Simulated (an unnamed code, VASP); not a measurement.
# TiO2 (Anatase) in two plane-wave programs, part 2 of 2

Aim: how closely do two programs agree when they are given the same cell, functional and k mesh? The cell is taken from a series of runs on this material, whose earlier steps may have relaxed, scaled, displaced or heated it; both programs get it as it stands.

VASP 6.6.1 and the unnamed code.

So far: The starting structure; VASP: relaxation of cell and atoms, PBEsol.

**3. The unnamed code: relaxation of cell and atoms, PBEsol**

Level of this step: the unnamed code beside VASP: Kohn-Sham DFT, plane waves, PBEsol (unnamed code).

The unnamed code runs on its PAW soft_1 files.

The same cell, functional and mesh now go to the unnamed code.

Contents of input.yaml:

```yaml
crystal:
  lattice:
    - [-1.8849165651, 1.8849165651, 4.7776328936]
    - [1.8849165651, -1.8849165651, 4.7776328936]
    - [1.8849165651, 1.8849165651, -4.7776328936]
  atoms:
    - { symbol: Ti, position: [0.0, 0.0, 0.0] }
    - { symbol: Ti, position: [0.75, 0.25, 0.5] }
    - { symbol: O, position: [0.2074839608, 0.2074839608, 0.0] }
    - { symbol: O, position: [0.9574839608, 0.4574839608, 0.5] }
    - { symbol: O, position: [0.5425160392, 0.0425160392, 0.5] }
    - { symbol: O, position: [0.7925160392, 0.7925160392, 0.0] }
kpoints:
  mp_grid: { grid: [8, 8, 8] }
hamiltonian:
  xc: pbesol
  pseudopotentials: { kind: paw, paw: { folder: soft_1 }, xc_functional: pbe }
scf:
  occupations: { method: fixed }
output:
  forces: true
  stress: true
  eigenvalues: true
basis:
  ecutwfc: 600.0
relax:
  adjacent_minimum: "off"
  f_tol: 0.001
  max_steps: 60
  cell: { stress_tol: 0.01 }
```

The run is started by

```console
dft run input.yaml --threads 4 --pin off --max-ram 16384MiB --backend cpu --events-out ev --progress --plain --runs-dir out
```

Numbers of over 12 decimals in the logs are rounded to 6 here.

What it wrote:

```text
basis.fft_grid_basis auto: the FFT boxes are laid along the combinations [[1, 0, 1], [0, 1, 1], [0, 0, 1]] of the cell's own vectors, 3.770, 3.770 and 5.471 Å long. The dense box has 32×32×45 points. Along the cell's own vectors, as sized, it would have 45×45×45, 1.98 times as many. Of the 16 symmetry operations that the crystal satisfies within crystal.symmetry.tolerance (time reversal apart; of a slab, those that k [...]
Engine: dft, aarch64-unknown-linux-gnu
Pseudopotentials: kind: paw
Pseudopotential: Ti, paw, valence charge 12, recommended cutoff 420 eV (normal), soft_1/Ti.paw
Pseudopotential: O, paw, valence charge 6, recommended cutoff 420 eV (normal), soft_1/O.paw
Functional definition: PBEsol
  exchange = pbesol_x
  correlation = pbesol_c
Crystal: 6 atoms, lattice volume = 67.898 Å³
Basis set: ecut = 600 eV, 2283 PW (Γ), FFT grids on a1+a3, a2+a3, a3, exchange–correlation on 64×64×90 points (8 copies of the dense FFT grid, shifted against one another)
Bands: 30, of which v1, the nominal top of the filled ones, is band 24 counted from 1 (23 counted from 0)
Symmetry: 16 space group operations
Space group: I41/amd (ITA 141), of the structure as read, at distance tolerance 4.1e-5 Å
k-points: 59 of 512
Non-local potential: Ti, projectors of the file, l = 0: 3, l = 1: 2, l = 2: 3, l = 3: 1
Non-local potential: O, projectors of the file, l = 0: 2, l = 1: 2, l = 2: 1
PAW form: soft (Blöchl's): semilocal exchange-correlation on the pseudo side does not see the compensation charge
PAW frozen core: Ti, regenerated for the run's functional, and the local potential with it (the file was generated under x = pbe(κ = 0.804, μ = 0.219515), c = pbe(β = 0.066725))
PAW frozen core: O, regenerated for the run's functional, and the local potential with it (the file was generated under x = pbe(κ = 0.804, μ = 0.219515), c = pbe(β = 0.066725))
PAW one-centre angular grid: Ti, 590 points (default); XC on 64 Gauss nodes
PAW one-centre angular grid: O, 110 points (default); XC on 64 Gauss nodes
Initial density: superposition of atomic densities (chi_scale 0.1, normalization cell, long waves kept (reshape's long-wave potential 0.00 eV rms))
Initial wavefunctions: pseudopotential atomic-orbital guess
Functional: x = pbesol(κ = 0.804, μ = 0.123457), c = pbesol(β = 0.046)
SCF iter   1: F=—  HF=-7200.110246 eV  |F-HF|=—  |Δ(HF+E_count)|=         —  Δρ=5.45e-2  dr2=2.17e0  ethr=3.10e-3  ⟨swp⟩=3.8  Hψ=5823  notcnv=0  defer=114
preconditioner: auto → none  [insulator: Δε(μ)=2.236 eV  Ē_g=9.797 eV  n_scr=14 (ndim 8)  ℏωp=25.5 eV  f_vac=0.000  ε∞_Penn≈7.8]
SCF iter   2: F=—  HF=-7199.840538 eV  |F-HF|=—  |Δ(HF+E_count)|=   2.70e-1  Δρ=4.34e-2  dr2=8.75e-1  ethr=3.10e-3  ⟨swp⟩=2.0  Hψ=3399  notcnv=0  defer=102
SCF iter   3: F=—  HF=-7199.919679 eV  |F-HF|=—  |Δ(HF+E_count)|=   7.91e-2  Δρ=3.63e-2  dr2=9.81e-1  ethr=1.82e-3  ⟨swp⟩=2.5  Hψ=2909  notcnv=0  defer=153
SCF iter   4: F=—  HF=-7199.763046 eV  |F-HF|=—  |Δ(HF+E_count)|=   1.57e-1  Δρ=6.78e-3  dr2=1.70e-2  ethr=1.82e-3  ⟨swp⟩=2.1  Hψ=2592  notcnv=0  defer=100
SCF iter   5: F=—  HF=-7199.771458 eV  |F-HF|=—  |Δ(HF+E_count)|=   8.41e-3  Δρ=2.37e-3  dr2=3.11e-3  ethr=3.55e-5  ⟨swp⟩=2.5  Hψ=3182  notcnv=0  defer=211
SCF iter   6: F=—  HF=-7199.771082 eV  |F-HF|=—  |Δ(HF+E_count)|=   3.77e-4  Δρ=7.72e-4  dr2=4.17e-4  ethr=6.49e-6  ⟨swp⟩=2.4  Hψ=2787  notcnv=0  defer=234
SCF iter   7: F=—  HF=-7199.771011 eV  |F-HF|=—  |Δ(HF+E_count)|=   7.09e-5  Δρ=2.20e-4  dr2=3.31e-5  ethr=8.70e-7  ⟨swp⟩=2.0  Hψ=2481  notcnv=0  defer=218
SCF iter   8: F=—  HF=-7199.771021 eV  |F-HF|=—  |Δ(HF+E_count)|=   1.04e-5  Δρ=3.88e-5  dr2=1.07e-6  ethr=6.90e-8  ⟨swp⟩=2.0  Hψ=2175  notcnv=0  defer=99
SCF iter   9: F=-7199.771021 eV  HF=-7199.771021 eV  |F-HF|=2.54e-10  |Δ(HF+E_count)|=   1.35e-7  Δρ=1.22e-6  dr2=7.77e-10  ethr=2.08e-10  ⟨swp⟩=8.6  Hψ=8680  notcnv=0
SCF 1 converged in 9 iterations: F = -7199.771021 eV  dr2 = 7.77e-10
  greatest PAW one-centre occupation: 0.998 electrons in one spin orbital (limit 2), on the Ti atom at site 1 (counted from 0), in its partial waves of l = 0
relax step   1: F+E_penalty+E_count = -7199.77102095 eV  Δ(F+E_penalty+E_count) = +0.000e0 eV  max|allowed force component| = 9.272e-5 eV/Å  Δτ_max = 0.0000 Å  P = -0.001 GPa  Ω = 67.898 Å³  (9 SCF iters, dr2 threshold 1.00e-7 eV, accepted)
Initial density: handed on by an earlier stage of this run
Initial wavefunctions: pseudopotential atomic-orbital guess (no wavefunctions were taken with the density)
iter 1 solved again at ethr=4.59e-8 eV; its pass at ethr=3.10e-3 eV (dr2=2.20e-5 eV) is discarded
SCF iter   1: F=—  HF=-7199.771005 eV  |F-HF|=—  |Δ(HF+E_count)|=         —  Δρ=1.27e-6  dr2=7.14e-10  ethr=4.59e-8  ⟨swp⟩=3.9  Hψ=10946  notcnv=0  defer=236
eigensolver tolerance schedule: the retry pair's looser diagonalisation over-reported the residual by 30888.50 of it (diagonalisation noise at 0.84 of the residual, at the tolerance the schedule requests for it); recorded, not acted on — ethr = c·dr2/N_el stays at c = 1.0e-1
preconditioner: auto → none  [insulator: Δε(μ)=2.152 eV  Ē_g=9.671 eV  n_scr=14 (ndim 8)  ℏωp=25.5 eV  f_vac=0.096  ε∞_Penn≈7.9]
SCF iter   2: F=—  HF=-7199.771021 eV  |F-HF|=—  |Δ(HF+E_count)|=   1.58e-5  Δρ=7.55e-7  dr2=1.79e-10  ethr=1.49e-12  ⟨swp⟩=3.1  Hψ=4212  notcnv=0  defer=106
SCF iter   3: F=—  HF=-7199.771021 eV  |F-HF|=—  |Δ(HF+E_count)|=  4.27e-11  Δρ=5.04e-7  dr2=1.42e-10  ethr=1.00e-12  ⟨swp⟩=2.0  Hψ=2261  notcnv=0  defer=106
SCF iter   4: F=—  HF=-7199.771021 eV  |F-HF|=—  |Δ(HF+E_count)|=  2.73e-12  Δρ=2.24e-7  dr2=1.03e-11  ethr=1.00e-12  ⟨swp⟩=2.1  Hψ=2063  notcnv=0  defer=106
SCF iter   5: F=-7199.771021 eV  HF=-7199.771021 eV  |F-HF|=1.82e-12  |Δ(HF+E_count)|=  1.00e-11  Δρ=9.62e-8  dr2=2.36e-12  ethr=1.00e-12  ⟨swp⟩=9.4  Hψ=9018  notcnv=0
SCF 2 converged in 5 iterations: F = -7199.771021 eV  dr2 = 2.36e-12
relax step   2: F+E_penalty+E_count = -7199.77102095 eV  Δ(F+E_penalty+E_count) = -3.402e-10 eV  max|allowed force component| = 9.238e-5 eV/Å  Δτ_max = 0.0000 Å  P = -0.001 GPa  Ω = 67.898 Å³  stress off target by 5.12e-3 GPa  SCF on the basis re-selected at this cell (its energy is not comparable with the rows above)  (5 SCF iters)
basis re-selected at this cell: Δ(F+E_penalty+E_count) = -3.402e-10 eV, ΔP = -0.000 GPa vs the last step (what re-selecting the basis moved, of the pressure what is left beyond the Pulay correction that the steps carried, after the strain that the cell walked since its last selection, with what the two solves' SCF thresholds leave and, on support functions, any second-order correction that the steps lacked; it is no  [...]
SCF converged after 5 iterations
Free energy (F): -7199.771021 eV
Harris-Foulkes:  -7199.771021 eV  (|F-HF|=1.82e-12)
Internal energy: -7199.771021 eV  (E = F + TS)
E sigma→0 (E₀):  -7199.771021 eV
Fermi energy:    7.143871 eV
--- Per-component energies (eV) ---
  E_band       = -459.204578
  E_kinetic    = 1230.167699
  E_local      = -3670.988438  (includes V_loc(G=0)·N_el)
  E_nonlocal   = 327.634615
  E_hartree    = 1410.507999
  E_xc         = -514.494408
  E_vxc        = -654.450734  (∫ρ·V_xc dr)
  E_paw        = -2657.514147  (= ΣΔE_a)
  E_vpaw       = -512.584488  (= ΣTr[D̂ρ^β])
  E_aug_tail   = 0.000754  (compensation charges beyond the density's cutoff)
  E_ewald      = -3325.505016
  E_core_change = 0.419921  (= ΣΔE_core)
  E_smearing   = -0.000000  (= −TS)
  E_closure    = -0.000000  (closes the sum)
  Σ components = -7199.771021   (vs F -7199.771021, Δ=0.00e0)
--- Forces (eV/Å), atoms counted from 1 ---
  atom   1  Ti     0.00000000     0.00000000     0.00000000
  atom   2  Ti    -0.00000000     0.00000000     0.00000000
  atom   3  O     -0.00000000    -0.00000000    -0.00009238
  atom   4  O      0.00000000     0.00000000    -0.00009238
  atom   5  O     -0.00000000    -0.00000000     0.00009238
  atom   6  O      0.00000000     0.00000000     0.00009238
  max |Σ_I F_I| component: 2.66e-18 eV/Å
--- Stress (GPa, compression-positive) ---
       -0.003856       0.000000       0.000000
        0.000000      -0.003856      -0.000000
        0.000000       0.000000       0.005115
  P = ⅓ Tr σ = -0.0009 GPa (-0.009 kbar)
--- Band table (eV; the first three rows and the last of 59) ---
  k-point 0: bands = [... 20 lower, 6.4115, 6.4115, 6.7139, 6.7139, 9.2957, 10.0445, 11.2461, 11.2461, ... 2 higher]
  k-point 1: bands = [... 20 lower, 6.0827, 6.0858, 6.4625, 6.8893, 9.9303, 10.1260, 10.6767, 10.9995, ... 2 higher]
  k-point 2: bands = [... 20 lower, 5.3688, 6.1944, 6.5898, 6.9456, 10.1617, 10.3431, 10.7377, 10.9471, ... 2 higher]
  k-point 58: bands = [... 20 lower, 5.9163, 5.9163, 7.0747, 7.0747, 9.6567, 9.6567, 11.0005, 11.0005, ... 2 higher]
--- Relaxed structure (1 steps of the walk, 1 accepted, 1 SCFs on fresh bases) ---
  F+E_penalty+E_count = -7199.77102095 eV   max|allowed force component| = 9.238e-5 eV/Å   (the final SCF, on the basis selected at the relaxed cell)
  cell:  # Å, volume = 67.8980 Å³
    - [-1.8849165651, 1.8849165651, 4.7776328936]
    - [1.8849165651, -1.8849165651, 4.7776328936]
    - [1.8849165651, 1.8849165651, -4.7776328936]
  atoms:
    - { symbol: Ti, position: [0.0, 0.0, 0.0] }
    - { symbol: Ti, position: [0.75, 0.250000, 0.5] }
    - { symbol: O, position: [0.2074839608, 0.2074839608, 0.0] }
    - { symbol: O, position: [0.957484, 0.457484, 0.5] }
    - { symbol: O, position: [0.542516, 0.042516, 0.5] }
    - { symbol: O, position: [0.7925160392, 0.7925160392, 0.0] }
```

The job ended after 5.3 s (4 threads of Arm Neoverse V2, shared host; peak memory 0.51 GiB).

The column dr2 measures how far the density is from self-consistency, as an energy; F and HF (Harris–Foulkes) agree once it is small.

**4. Comparison**

Known differences besides the potentials themselves: fixed occupations in the unnamed code, narrow Gaussian smearing in VASP; the unnamed code makes its cores anew for this functional, VASP keeps those of its PBE data sets; the unnamed code adds a Pulay correction to the stress that steers its cell, VASP none. Total energies have different zeros and are not compared.

Compared:

| quantity | unnamed code | VASP | difference |
| --- | --- | --- | --- |
| volume (Å³) | 67.90 | 68.02 | -0.18 % |
| edge a after relaxation, in the typed setting (Å) | 5.471 | 5.474 | -0.06 % |

**5. Results**

```yaml
difference_in_volume_relaxation_of_cell_and_atoms_pbesol: -0.18 %
```

In words: The difference in volume is -0.18 % (relaxation of cell and atoms, PBEsol), within the 1.2 % picked in this series as the mark of a large difference, as far as the stopping tolerances let one tell. How closely two codes agree says nothing of how well the functional describes the real material.

[Lines on the potential files, build, host, timing and source positions are cut from VASP's logs without a mark.]

[Logs are printed without paths, hosts, clocks, repeated set-up lines and the standing remarks that a program may print on its own settings, such as how far it seeks lower states.]

[Hosts, paths, dates, database ids (printed as entryN), source tags and the programs' standing remarks are cut or masked in the printed files.]

[VASP runs that did not converge can be left out without a line of their own.]
